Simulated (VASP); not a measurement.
# BRu2N (R-3m) in VASP: single point with PBEsol

Aim: the single point of BRu2N with PBEsol.

Everything below comes from runs of VASP 6.6.1. Logs are shortened: lines on timing, memory, paths and dates and some standing lists are left out, and cuts for length are marked.

**1. The cell of the first run**

Symmetry: R-3m, No. 166, trigonal system. Conventional cell: a = 3.102 Å, b = 3.102 Å, c = 15.442 Å, α = 90.00°, β = 90.00°, γ = 120.00°. Ru (site symmetry 3m) has 3 N at 2.18 Å and 3 B at 2.23 Å within 2.9 Å. Within 2.9 Å of B (site symmetry -3m) lie 6 Ru at 2.23 Å. N (site symmetry -3m) has 6 Ru at 2.18 Å within 2.9 Å.

**2. Single point, PBEsol (Zr replaced by Ru, lengths x 0.931, strained)**

Contents of INCAR:

```
SYSTEM = BRu2N
PREC = Accurate
ENCUT = 520
EDIFF = 1E-7
ISMEAR = 0
SIGMA = 0.1
LREAL = .False.
LASPH = .True.
NELM = 100
ALGO = Normal
ISIF = 2
LWAVE = .False.
LCHARG = .False.
GGA = PS
NBANDS = 26
```

Contents of KPOINTS:

```
Automatic mesh
0
Gamma
  15 15 15
  0 0 0
```

Contents of POSCAR:

```
BRu2N
1.0
    1.5508477650      0.8953823746      5.1473385109
   -1.5508477650      0.8953823746      5.1473385109
    0.0000000000     -1.7907647491      5.1473385109
Ru B N
2 1 1
Direct
    0.2524641800      0.2524641800      0.2524641800
    0.7475358200      0.7475358200      0.7475358200
    0.5000000000      0.5000000000      0.5000000000
    0.0000000000      0.0000000000      0.0000000000
```

Potentials or basis: VASP PAW PBE potentials, release 64 (Ru_pv, B, N).

Launch:

```bash
cat potpaw_PBE.64/Ru_pv/POTCAR potpaw_PBE.64/B/POTCAR potpaw_PBE.64/N/POTCAR > POTCAR
mpirun -np 1 vasp_std > vasp.out
```

OUTCAR:

```text
SYSTEM = BRu2N
   PREC = Accurate
   ENCUT = 520
   EDIFF = 1E-7
   ISMEAR = 0
   LREAL = .False.
   LASPH = .True.
   NELM = 100
   ISIF = 2
   GGA = PS

 ion  position               nearest neighbor table
   1  0.252  0.252  0.252-   4 2.18   4 2.18   4 2.18   3 2.23   3 2.23   3 2.23   2 3.07   2 3.07
                             2 3.07   2 3.20   2 3.20   2 3.20
   2  0.748  0.748  0.748-   4 2.18   4 2.18   4 2.18   3 2.23   3 2.23   3 2.23   1 3.07   1 3.07
                             1 3.07   1 3.20   1 3.20   1 3.20
   3  0.500  0.500  0.500-   1 2.23   2 2.23   1 2.23   1 2.23   2 2.23   2 2.23
   4  0.000  0.000  0.000-   2 2.18   1 2.18   2 2.18   2 2.18   1 2.18   1 2.18

  LATTYP: Found a trigonal (rhomboedric) cell.
 ALAT       =     5.4499479018
 COS(alpha) =     0.8380490010

  Lattice vectors:

 A1 = (   1.5508477650,   0.8953823746,   5.1473385109)
 A2 = (  -1.5508477650,   0.8953823746,   5.1473385109)
 A3 = (   0.0000000000,  -1.7907647491,   5.1473385109)

Analysis of symmetry for initial positions (statically):
=====================================================================
 Subroutine PRICEL returns:
 Original cell was already a primitive cell.

 Routine SETGRP: Setting up the symmetry group for a
 trigonal (rhombohedral) supercell.

 Subroutine GETGRP returns: Found 12 space group operations
 (whereof 12 operations were pure point group operations)
 out of a pool of 12 trial point group operations.

The static configuration has the point symmetry D_3d.

Analysis of symmetry for dynamics (positions and initial velocities):
=====================================================================
 Subroutine PRICEL returns:
 Original cell was already a primitive cell.

 Routine SETGRP: Setting up the symmetry group for a
 trigonal (rhombohedral) supercell.

 Subroutine GETGRP returns: Found 12 space group operations
 (whereof 12 operations were pure point group operations)
 out of a pool of 12 trial point group operations.

The dynamic configuration has the point symmetry D_3d.

 Subroutine INISYM returns: Found 12 space group operations
 (whereof 12 operations are pure point group operations),
 and found     1 'primitive' translations

----------------------------------------------------------------------------------------

                                     Primitive cell

  volume of cell :      42.8856
[... 92 lines left out ...]
   NELM   =    100;   NELMIN=  2; NELMDL= -5     # of ELM steps
   EDIFF  = 0.1E-06   stopping-criterion for ELM
   LREAL  =      F    real-space projection
   EDIFFG = 0.1E-05   stopping-criterion for IOM
   NSW    =      0    number of steps for IOM
   IBRION =     -1    ionic relax: 0-MD 1-quasi-New 2-CG
   NFREE  =      0    steps in history (QN), initial steepest desc. (CG)
   ISIF   =      2    stress and relaxation
   ISYM   =      2    0-nonsym 1-usesym 2-fastsym
   POTIM  = 0.5000    time-step for ionic-motion
   TEBEG  =    0.0;   TEEND  =   0.0 temperature during run
   PSTRESS=    0.0 pullay stress
   NELECT =      36.0000    total number of electrons
   NUPDOWN=      -1.0000    fix difference up-down
   EMIN   =  10.00;   EMAX   =-10.00  energy-range for DOS
   EFERMI =   0.00;   METHOD = LEGACY
   ISMEAR =     0;   SIGMA  =   0.10  broadening in eV -4-tet -1-fermi 0-gaus
   EFERMI_NEDOS =   21; number of points for ismear=-14 and -15
   IALGO  =     38    algorithm
   IMIX   =      4    mixing-type and parameters
     AMIX     =   0.40;   BMIX     =  1.00
     AMIX_MAG =   1.60;   BMIX_MAG =  1.00
  volume/ion in A,a.u.               =      10.72        72.35
  Fermi-wavevector in a.u.,A,eV,Ry     =   1.544324  2.918349 32.449035  2.384937
  Thomas-Fermi vector in A             =   2.649861
   LORBIT       =      0    0 simple, 1 ext, 2 COOP (PROOUT), +10 PAW based schemes
   GGA     = PS    functional components
   LHFCALC =     F    Hartree Fock is set to
   AEXX    =    0.0000 exact exchange contribution
   IVDW    =     0    specifies the selected vdW correction
   LEPSILON=     F    determine dielectric tensor
   LRPA    =     F    only Hartree local field effects (RPA)
 non-spin polarized calculation
 Gauss-broadening in eV      SIGMA  =   0.10
  energy-cutoff  :      520.00
  volume of cell :       42.89
 maximum number of plane-waves:      1171
 NGX is ok and might be reduce to    42
   NGX = 21   NGY = 21   NGZ = 21

 number of electron      36.0000001 magnetization

 Free energy of the ion-electron system (eV)
  ---------------------------------------------------
  ext. energy  EPLUGINS =         0.00000000
  ---------------------------------------------------
  free energy    TOTEN  =       -33.79284046 eV

  energy without entropy =      -33.78086884  energy(sigma->0) =      -33.78685465

 E-fermi :  10.4031     XC(G=0): -13.3888

 val. band max:       10.4006812634   @ k =  -0.2667  -0.2667   0.2000
 cond. band min:      10.4105027302   @ k =  -0.2667   0.2000  -0.0000
 fundamental gap:      0.0098214669
 Fermi energy:        10.4031042111

 k-point     1 :       0.0000    0.0000    0.0000
  band No.  band energies     occupation
      1     -32.7382      2.00000
      2     -32.4926      2.00000
      3     -32.4926      2.00000
      4     -32.4810      2.00000
      5     -32.4630      2.00000
      6     -32.4630      2.00000
[... 685 lines left out ...]
     25      17.6100      0.00000
     26      21.2341      0.00000

 [... further k-points ...]

------------------------ aborting loop because EDIFF is reached ----------------------------------------

  FORCE on cell =-STRESS in cart. coord.  units (eV):
  Direction    XX          YY          ZZ          XY          YZ          ZX
  --------------------------------------------------------------------------------------
  -------------------------------------------------------------------------------------
  Total       -5.6216490     -5.6216490     -4.4692993      0.0000000     -0.0000000      0.0000000
  in kB     -210.0209492   -210.0209492   -166.9699539      0.0000000     -0.0000000      0.0000000
  external PRESSURE =    -195.6706174 kB  Pullay stress =       0.0000000 kB

 VOLUME and BASIS-vectors are now :
 -----------------------------------------------------------------------------
  energy-cutoff  :      520.00
  volume of cell :       42.89
      direct lattice vectors                 reciprocal lattice vectors
     1.550847765  0.895382375  5.147338511     0.322404308  0.186140214  0.064758386
    -1.550847765  0.895382375  5.147338511    -0.322404308  0.186140214  0.064758386
     0.000000000 -1.790764749  5.147338511     0.000000000 -0.372280428  0.064758386

 POSITION                                       TOTAL-FORCE (eV/Angst)
 -----------------------------------------------------------------------------------
      0.00000      0.00000      3.89856         0.000000     -0.000000     -0.481072
      0.00000      0.00000     11.54346         0.000000      0.000000      0.481072
      0.00000      0.00000      7.72101        -0.000000     -0.000000      0.000000
      0.00000      0.00000      0.00000         0.000000     -0.000000      0.000000
 -----------------------------------------------------------------------------------
    total drift:                                0.000000     -0.000000      0.000000

  FREE ENERGIE OF THE ION-ELECTRON SYSTEM (eV)
  ---------------------------------------------------
  free  energy   TOTEN  =       -33.7928404647 eV

  energy  without entropy=      -33.7808688359  energy(sigma->0) =      -33.78685465
```

stdout:

```text
POSCAR found type information on POSCAR RuB N
 POSCAR found :  3 types and       4 ions
 scaLAPACK will be used
 -----------------------------------------------------------------------------
|                                                                             |
|                                                                             |
|     You enforced a specific xc type in the INCAR file but a different       |
|     I HOPE YOU KNOW WHAT YOU ARE DOING!                                     |
|                                                                             |
 -----------------------------------------------------------------------------

 LDA part: xc-table for (Slater+PW92), standard interpolation
 POSCAR, INCAR and KPOINTS ok, starting setup
 FFT: planning ... GRIDC
 FFT: planning ... GRID_SOFT
 FFT: planning ... GRID
 WAVECAR not read
 entering main loop
```

Run time: 13 min. Hardware: 1 thread of Intel Xeon Platinum 8259CL at 2.50GHz (Skylake/Cascade Lake), shared host; peak memory 0.52 GiB.

Results:

* Free energy: -33.7928 eV
* Pressure: -19.6 GPa
* Largest force: 0.481 eV/Å
* Band gap on the k mesh: zero (band 18 reaches 10.53 eV, above the bottom of band 19 at 9.67 eV)

Forces in eV/Å, atoms in the order of the input:
```
Ru   0.000  0.000 -0.481
Ru   0.000  0.000  0.481
B    0.000  0.000  0.000
N    0.000  0.000  0.000
```

Stress tensor (GPa, compression positive):
```
-21.00   0.00   0.00
  0.00 -21.00   0.00
  0.00   0.00 -16.70
```

Caveat: the cell differs from its parent crystal (Zr replaced by Ru, lengths x 0.931, strained); the PAW data sets were made with another functional, which shifts forces and pressure a little.
